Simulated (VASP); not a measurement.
# KNaICl (Pm) in VASP: further runs, part 2 of 2

VASP 6.6.1. Earlier steps stand in the parts before.

## 4. Single point, PBEsol (atoms displaced along several vibrational modes)

INCAR reads:

```
SYSTEM = KNaICl
PREC = Accurate
ENCUT = 500
EDIFF = 1E-6
ISMEAR = 0
SIGMA = 0.05
LREAL = .False.
LASPH = .True.
NELM = 120
ALGO = Normal
ISIF = 2
LWAVE = .False.
LCHARG = .False.
GGA = PS
NBANDS = 23
GGA_COMPAT = .False.
```

KPOINTS reads:

```
Automatic mesh
0
Gamma
  4 4 2
  0 0 0
```

POSCAR reads:

```
KNaICl
1.0
    4.4261020103      0.0000000000      0.0000000000
    0.0000000000      4.4261020103      0.0000000000
    0.0000000000      0.0000000000      6.6848318089
K Na I Cl
1 1 1 1
Direct
    0.4304579968      0.5000000000      0.4999384545
    0.0218204774      0.0000000000     -0.0209429353
    0.5331191738      0.5000000000      0.0005249467
   -0.0560125484      0.0000000000      0.5117704231
```

Potentials or basis: VASP PAW PBE potentials, release 64 (K_sv, Na_pv, I, Cl).

On the command line:

```sh
$ cat potpaw_PBE.64/K_sv/POTCAR potpaw_PBE.64/Na_pv/POTCAR potpaw_PBE.64/I/POTCAR potpaw_PBE.64/Cl/POTCAR > POTCAR
$ mpirun -np 1 vasp_std > vasp.out
```

OUTCAR:

```text
SYSTEM = KNaICl
   PREC = Accurate
   ENCUT = 500
   EDIFF = 1E-6
   ISMEAR = 0
   LREAL = .False.
   LASPH = .True.
   NELM = 120
   ISIF = 2
   GGA = PS

 ion  position               nearest neighbor table
   1  0.430  0.500  0.500-   4 3.09   4 3.09   4 3.17   4 3.17   3 3.37   3 3.38
   2  0.022  0.000  0.979-   3 3.10   3 3.10   3 3.17   3 3.17
   3  0.533  0.500  0.001-   2 3.10   2 3.10   2 3.17   2 3.17   1 3.37   1 3.38
   4  0.944  0.000  0.512-   1 3.09   1 3.09   1 3.17   1 3.17

  LATTYP: Found a simple tetragonal cell.
 ALAT       =     4.4261020103
 C/A-ratio  =     1.5103203210

  Lattice vectors:

 A1 = (   4.4261020103,   0.0000000000,   0.0000000000)
 A2 = (   0.0000000000,   4.4261020103,   0.0000000000)
 A3 = (   0.0000000000,   0.0000000000,   6.6848318089)

Analysis of symmetry for initial positions (statically):
=====================================================================
 Subroutine PRICEL returns:
 Original cell was already a primitive cell.

 Routine SETGRP: Setting up the symmetry group for a
 simple tetragonal supercell.

 Subroutine GETGRP returns: Found  2 space group operations
 (whereof  2 operations were pure point group operations)
 out of a pool of 16 trial point group operations.

The static configuration has the point symmetry C_1h.

Analysis of symmetry for dynamics (positions and initial velocities):
=====================================================================
 Subroutine PRICEL returns:
 Original cell was already a primitive cell.

 Routine SETGRP: Setting up the symmetry group for a
 simple tetragonal supercell.

 Subroutine GETGRP returns: Found  2 space group operations
 (whereof  2 operations were pure point group operations)
 out of a pool of 16 trial point group operations.

The dynamic configuration has the point symmetry C_1h.
[... 111 lines left out ...]
   ISMEAR =     0;   SIGMA  =   0.05  broadening in eV -4-tet -1-fermi 0-gaus
   EFERMI_NEDOS =   21; number of points for ismear=-14 and -15
   IALGO  =     38    algorithm
   IMIX   =      4    mixing-type and parameters
     AMIX     =   0.40;   BMIX     =  1.00
     AMIX_MAG =   1.60;   BMIX_MAG =  1.00
  volume/ion in A,a.u.               =      32.74       220.94
  Fermi-wavevector in a.u.,A,eV,Ry     =   1.001700  1.892938 13.652113  1.003402
  Thomas-Fermi vector in A             =   2.134139
   LORBIT       =      0    0 simple, 1 ext, 2 COOP (PROOUT), +10 PAW based schemes
   GGA     = PS    functional components
   LHFCALC =     F    Hartree Fock is set to
   AEXX    =    0.0000 exact exchange contribution
   IVDW    =     0    specifies the selected vdW correction
   LEPSILON=     F    determine dielectric tensor
   LRPA    =     F    only Hartree local field effects (RPA)
 non-spin polarized calculation
 Gauss-broadening in eV      SIGMA  =   0.05
  energy-cutoff  :      500.00
  volume of cell :      130.96
 maximum number of plane-waves:      3344
   NGX = 17   NGY = 17   NGZ = 25

 number of electron      29.9999997 magnetization

 Free energy of the ion-electron system (eV)
  ---------------------------------------------------
  ext. energy  EPLUGINS =         0.00000000
  ---------------------------------------------------
  free energy    TOTEN  =       -12.49991947 eV

  energy without entropy =      -12.49991947  energy(sigma->0) =      -12.49991947

 E-fermi :  -0.2317     XC(G=0):  -7.7436

 val. band max:       -0.4696692941   @ k =   0.5000   0.0000   0.0000
 cond. band min:       3.4985031703   @ k =   0.0000   0.0000   0.0000
 fundamental gap:      3.9681724644
 Fermi energy:        -0.2317129896

 k-point     1 :       0.0000    0.0000    0.0000
  band No.  band energies     occupation
      1     -28.0221      2.00000
      2     -22.5180      2.00000
      3     -22.5175      2.00000
      4     -22.5118      2.00000
      5     -12.8666      2.00000
      6     -11.6897      2.00000
[... 457 lines left out ...]
     22       8.6680      0.00000
     23       9.5939      0.00000

------------------------ aborting loop because EDIFF is reached ----------------------------------------

  FORCE on cell =-STRESS in cart. coord.  units (eV):
  Direction    XX          YY          ZZ          XY          YZ          ZX
  --------------------------------------------------------------------------------------
  -------------------------------------------------------------------------------------
  Total       -0.0528245      0.1345181     -0.0147146      0.0000000      0.0000000     -0.1216258
  in kB       -0.6462680      1.6457276     -0.1800221      0.0000000      0.0000000     -1.4880000
  external PRESSURE =       0.2731458 kB  Pullay stress =       0.0000000 kB

 VOLUME and BASIS-vectors are now :
 -----------------------------------------------------------------------------
  energy-cutoff  :      500.00
  volume of cell :      130.96
      direct lattice vectors                 reciprocal lattice vectors
     4.426102010  0.000000000  0.000000000     0.225932434  0.000000000  0.000000000
     0.000000000  4.426102010  0.000000000     0.000000000  0.225932434  0.000000000
     0.000000000  0.000000000  6.684831809     0.000000000  0.000000000  0.149592395

 POSITION                                       TOTAL-FORCE (eV/Angst)
 -----------------------------------------------------------------------------------
      1.90525      2.21305      3.34200         0.069504      0.000000     -0.007417
      0.09658      0.00000      6.54483        -0.009527      0.000000     -0.100873
      2.35964      2.21305      0.00351        -0.100524      0.000000      0.020358
      4.17818      0.00000      3.42110         0.040547      0.000000      0.087931
 -----------------------------------------------------------------------------------
    total drift:                               -0.000763     -0.000000     -0.000032

  FREE ENERGIE OF THE ION-ELECTRON SYSTEM (eV)
  ---------------------------------------------------
  free  energy   TOTEN  =       -12.4999194695 eV

  energy  without entropy=      -12.4999194695  energy(sigma->0) =      -12.49991947
```

OSZICAR:

```text
N       E                     dE             d eps       ncg     rms          rms(c)
DAV:   1     0.230269469492E+03    0.23027E+03   -0.12231E+04   828   0.118E+03
DAV:   2     0.104906754480E+02   -0.21978E+03   -0.20576E+03   901   0.302E+02
DAV:   3    -0.122033743351E+02   -0.22694E+02   -0.22540E+02  1346   0.929E+01
DAV:   4    -0.128918933211E+02   -0.68852E+00   -0.68683E+00  1152   0.150E+01
DAV:   5    -0.129148266127E+02   -0.22933E-01   -0.22931E-01  1240   0.204E+00    0.404E+00
DAV:   6    -0.125472366895E+02    0.36759E+00   -0.61675E-01   996   0.367E+00    0.299E+00
DAV:   7    -0.124993245895E+02    0.47912E-01   -0.21912E-01  1157   0.232E+00    0.164E+00
DAV:   8    -0.125002182003E+02   -0.89361E-03   -0.34961E-02  1063   0.114E+00    0.286E-01
DAV:   9    -0.125000106317E+02    0.20757E-03   -0.35720E-03  1149   0.303E-01    0.138E-01
DAV:  10    -0.124999843296E+02    0.26302E-04   -0.13641E-03  1031   0.244E-01    0.492E-02
DAV:  11    -0.124999098993E+02    0.74430E-04   -0.45226E-04  1162   0.132E-01    0.257E-02
DAV:  12    -0.124999224546E+02   -0.12555E-04   -0.96233E-05  1064   0.461E-02    0.222E-02
DAV:  13    -0.124999194206E+02    0.30340E-05   -0.11399E-05  1120   0.169E-02    0.769E-03
DAV:  14    -0.124999194695E+02   -0.48898E-07   -0.12427E-06   944   0.820E-03
   1 F= -.12499919E+02 E0= -.12499919E+02  d E =-.131112E-12
```

stdout:

```text
POSCAR found type information on POSCAR K NaI Cl
 POSCAR found :  4 types and       4 ions
 scaLAPACK will be used
 -----------------------------------------------------------------------------
|                                                                             |
|                                                                             |
|     You enforced a specific xc type in the INCAR file but a different       |
|     I HOPE YOU KNOW WHAT YOU ARE DOING!                                     |
|                                                                             |
 -----------------------------------------------------------------------------

 LDA part: xc-table for (Slater+PW92), standard interpolation
 POSCAR, INCAR and KPOINTS ok, starting setup
 FFT: planning ... GRIDC
 FFT: planning ... GRID_SOFT
 FFT: planning ... GRID
 WAVECAR not read
 entering main loop
```

Run time: 52 s. Hardware: 1 thread of Intel Xeon 8481C, shared host; peak memory 0.24 GiB.

Results:

```yaml
Free_energy: -12.4999 eV
Pressure: 0.0 GPa
Largest_force: 0.103 eV/Å
Band_gap_on_the_k_mesh: 3.97 eV (least direct gap 4.02 eV)
```

Forces on the atoms (eV/Å):
```
K    0.070  0.000 -0.007
Na  -0.010  0.000 -0.101
I   -0.101  0.000  0.020
Cl   0.041  0.000  0.088
```

Levels at points of the mesh, in eV from the valence-band top:
```
           k point  band 12  band 13  band 14  band 15  band 16  band 17  band 18  band 19
(0.00, 0.00, 0.00)    -0.54    -0.10    -0.07    -0.05     3.97     5.94     6.24     7.58
(0.50, 0.00, 0.00)    -0.98    -0.69    -0.34     0.00     6.20     6.27     7.15     7.53
(0.00, 0.50, 0.00)    -0.88    -0.68    -0.47    -0.02     6.15     6.31     7.10     7.60
(0.50, 0.50, 0.00)    -0.74    -0.67    -0.67    -0.24     4.82     5.76     5.84     7.49
(0.00, 0.00, 0.50)    -0.47    -0.47    -0.16    -0.14     4.91     6.16     6.44     6.60
(0.50, 0.00, 0.50)    -0.68    -0.53    -0.45    -0.03     5.51     5.98     8.17     8.17
(0.00, 0.50, 0.50)    -0.69    -0.50    -0.42    -0.03     5.57     5.91     7.79     8.49
(0.50, 0.50, 0.50)    -0.90    -0.85    -0.73    -0.46     5.33     7.01     7.16     7.43
```

Caveat: the k points lie up to 0.47 Å⁻¹ apart; the cell differs from its parent crystal (atoms displaced along several vibrational modes); the PAW data sets were made with another functional, which shifts forces and pressure a little; spin-orbit coupling is left out, which moves the levels of the heavy elements. A k mesh can miss the band edges.

## 5. Single point, PBEsol (atoms displaced along several vibrational modes)

INCAR reads:

```
  ALGO = Normal
  EDIFF = 1E-6
  ENCUT = 500
  GGA = PS
  GGA_COMPAT = F
  ISIF = 2
  ISMEAR = 0
  LASPH = T
  LCHARG = F
  LREAL = F
  LWAVE = F
  NBANDS = 23
  NELM = 120
  PREC = Accurate
  SIGMA = 0.05
```

KPOINTS reads:

```
k-points
0
Gamma
  4 4 2
```

POSCAR reads:

```
KNaICl
1.0
    4.4261020103      0.0000000000      0.0000000000
    0.0000000000      4.4261020103      0.0000000000
    0.0000000000      0.0000000000      6.6848318089
K Na I Cl
1 1 1 1
Direct
    0.4768193323      0.5000000000      0.4998153634
    0.0072734925      0.0000000000     -0.0628288059
    0.5110397246      0.5000000000      0.0015748400
   -0.0186708495      0.0000000000      0.5353112692
```

On the command line:

```sh
$ cat potpaw_PBE.64/K_sv/POTCAR potpaw_PBE.64/Na_pv/POTCAR potpaw_PBE.64/I/POTCAR potpaw_PBE.64/Cl/POTCAR > POTCAR
$ mpirun -np 1 vasp_std > vasp.out
```

Wall time 27 s (1 thread of Intel Xeon 8481C, shared host); peak memory 0.25 GiB.

The run converged. Its results:

```
Free energy            : -12.5624 eV
Pressure               : 0.4 GPa
Largest force          : 0.043 eV/Å
Band gap on the k mesh : 3.98 eV (least direct gap 4.06 eV)
```

Forces on the atoms (eV/Å):
```
K    0.021  0.000 -0.011
Na  -0.001  0.000  0.018
I   -0.030  0.000  0.032
Cl   0.009  0.000 -0.039
```

Stress tensor (GPa, compression positive):
```
 0.00  0.00 -0.11
 0.00  0.02  0.00
-0.11  0.00  1.27
```

Levels at points of the mesh, in eV from the valence-band top:
| k point | band 13 | band 14 | band 15 | band 16 | band 17 | band 18 |
| --- | --- | --- | --- | --- | --- | --- |
| (0.00, 0.00, 0.00) | -0.25 | -0.08 | -0.07 | 3.98 | 5.80 | 6.11 |
| (0.50, 0.00, 0.00) | -0.94 | -0.47 | 0.00 | 6.12 | 6.20 | 7.19 |
| (0.00, 0.50, 0.00) | -0.94 | -0.49 | 0.00 | 6.14 | 6.19 | 7.18 |
| (0.50, 0.50, 0.00) | -0.85 | -0.84 | -0.27 | 4.87 | 5.68 | 5.69 |
| (0.00, 0.00, 0.50) | -0.75 | -0.15 | -0.14 | 4.94 | 6.03 | 6.31 |
| (0.50, 0.00, 0.50) | -0.74 | -0.55 | -0.02 | 5.55 | 5.94 | 8.10 |
| (0.00, 0.50, 0.50) | -0.73 | -0.55 | -0.02 | 5.55 | 5.93 | 8.00 |
| (0.50, 0.50, 0.50) | -1.05 | -1.03 | -0.61 | 5.42 | 7.11 | 7.13 |

Caveat: the k points lie up to 0.47 Å⁻¹ apart; the cell differs from its parent crystal (atoms displaced along several vibrational modes); the PAW data sets were made with another functional, which shifts forces and pressure a little; spin-orbit coupling is left out, which moves the levels of the heavy elements.

## 6. The runs side by side

```tsv
cell	gap on the mesh (eV)	pressure (GPa)	largest force (eV/Å)
as given, atomic positions A	4.00	0.2	0.13
as given, atomic positions B	3.89	-0.1	0.19
as given, atomic positions C	3.97	0.0	0.10
as given, atomic positions D	3.98	0.4	0.04
```

Alike in all rows: task single point; level PBEsol; potentials or basis VASP PAW PBE potentials, release 64 (K_sv, Na_pv, I, Cl); no spin polarisation; k mesh 4 × 4 × 2; cutoff (eV) 500; smearing gaussian 0.05 eV.

Caveats: all runs use coarse meshes; the PAW data sets were made with another functional, which shifts forces and pressure a little; spin-orbit coupling is left out, which moves the levels of the heavy elements.

Absolute energies hang on the potentials; compare differences alone.
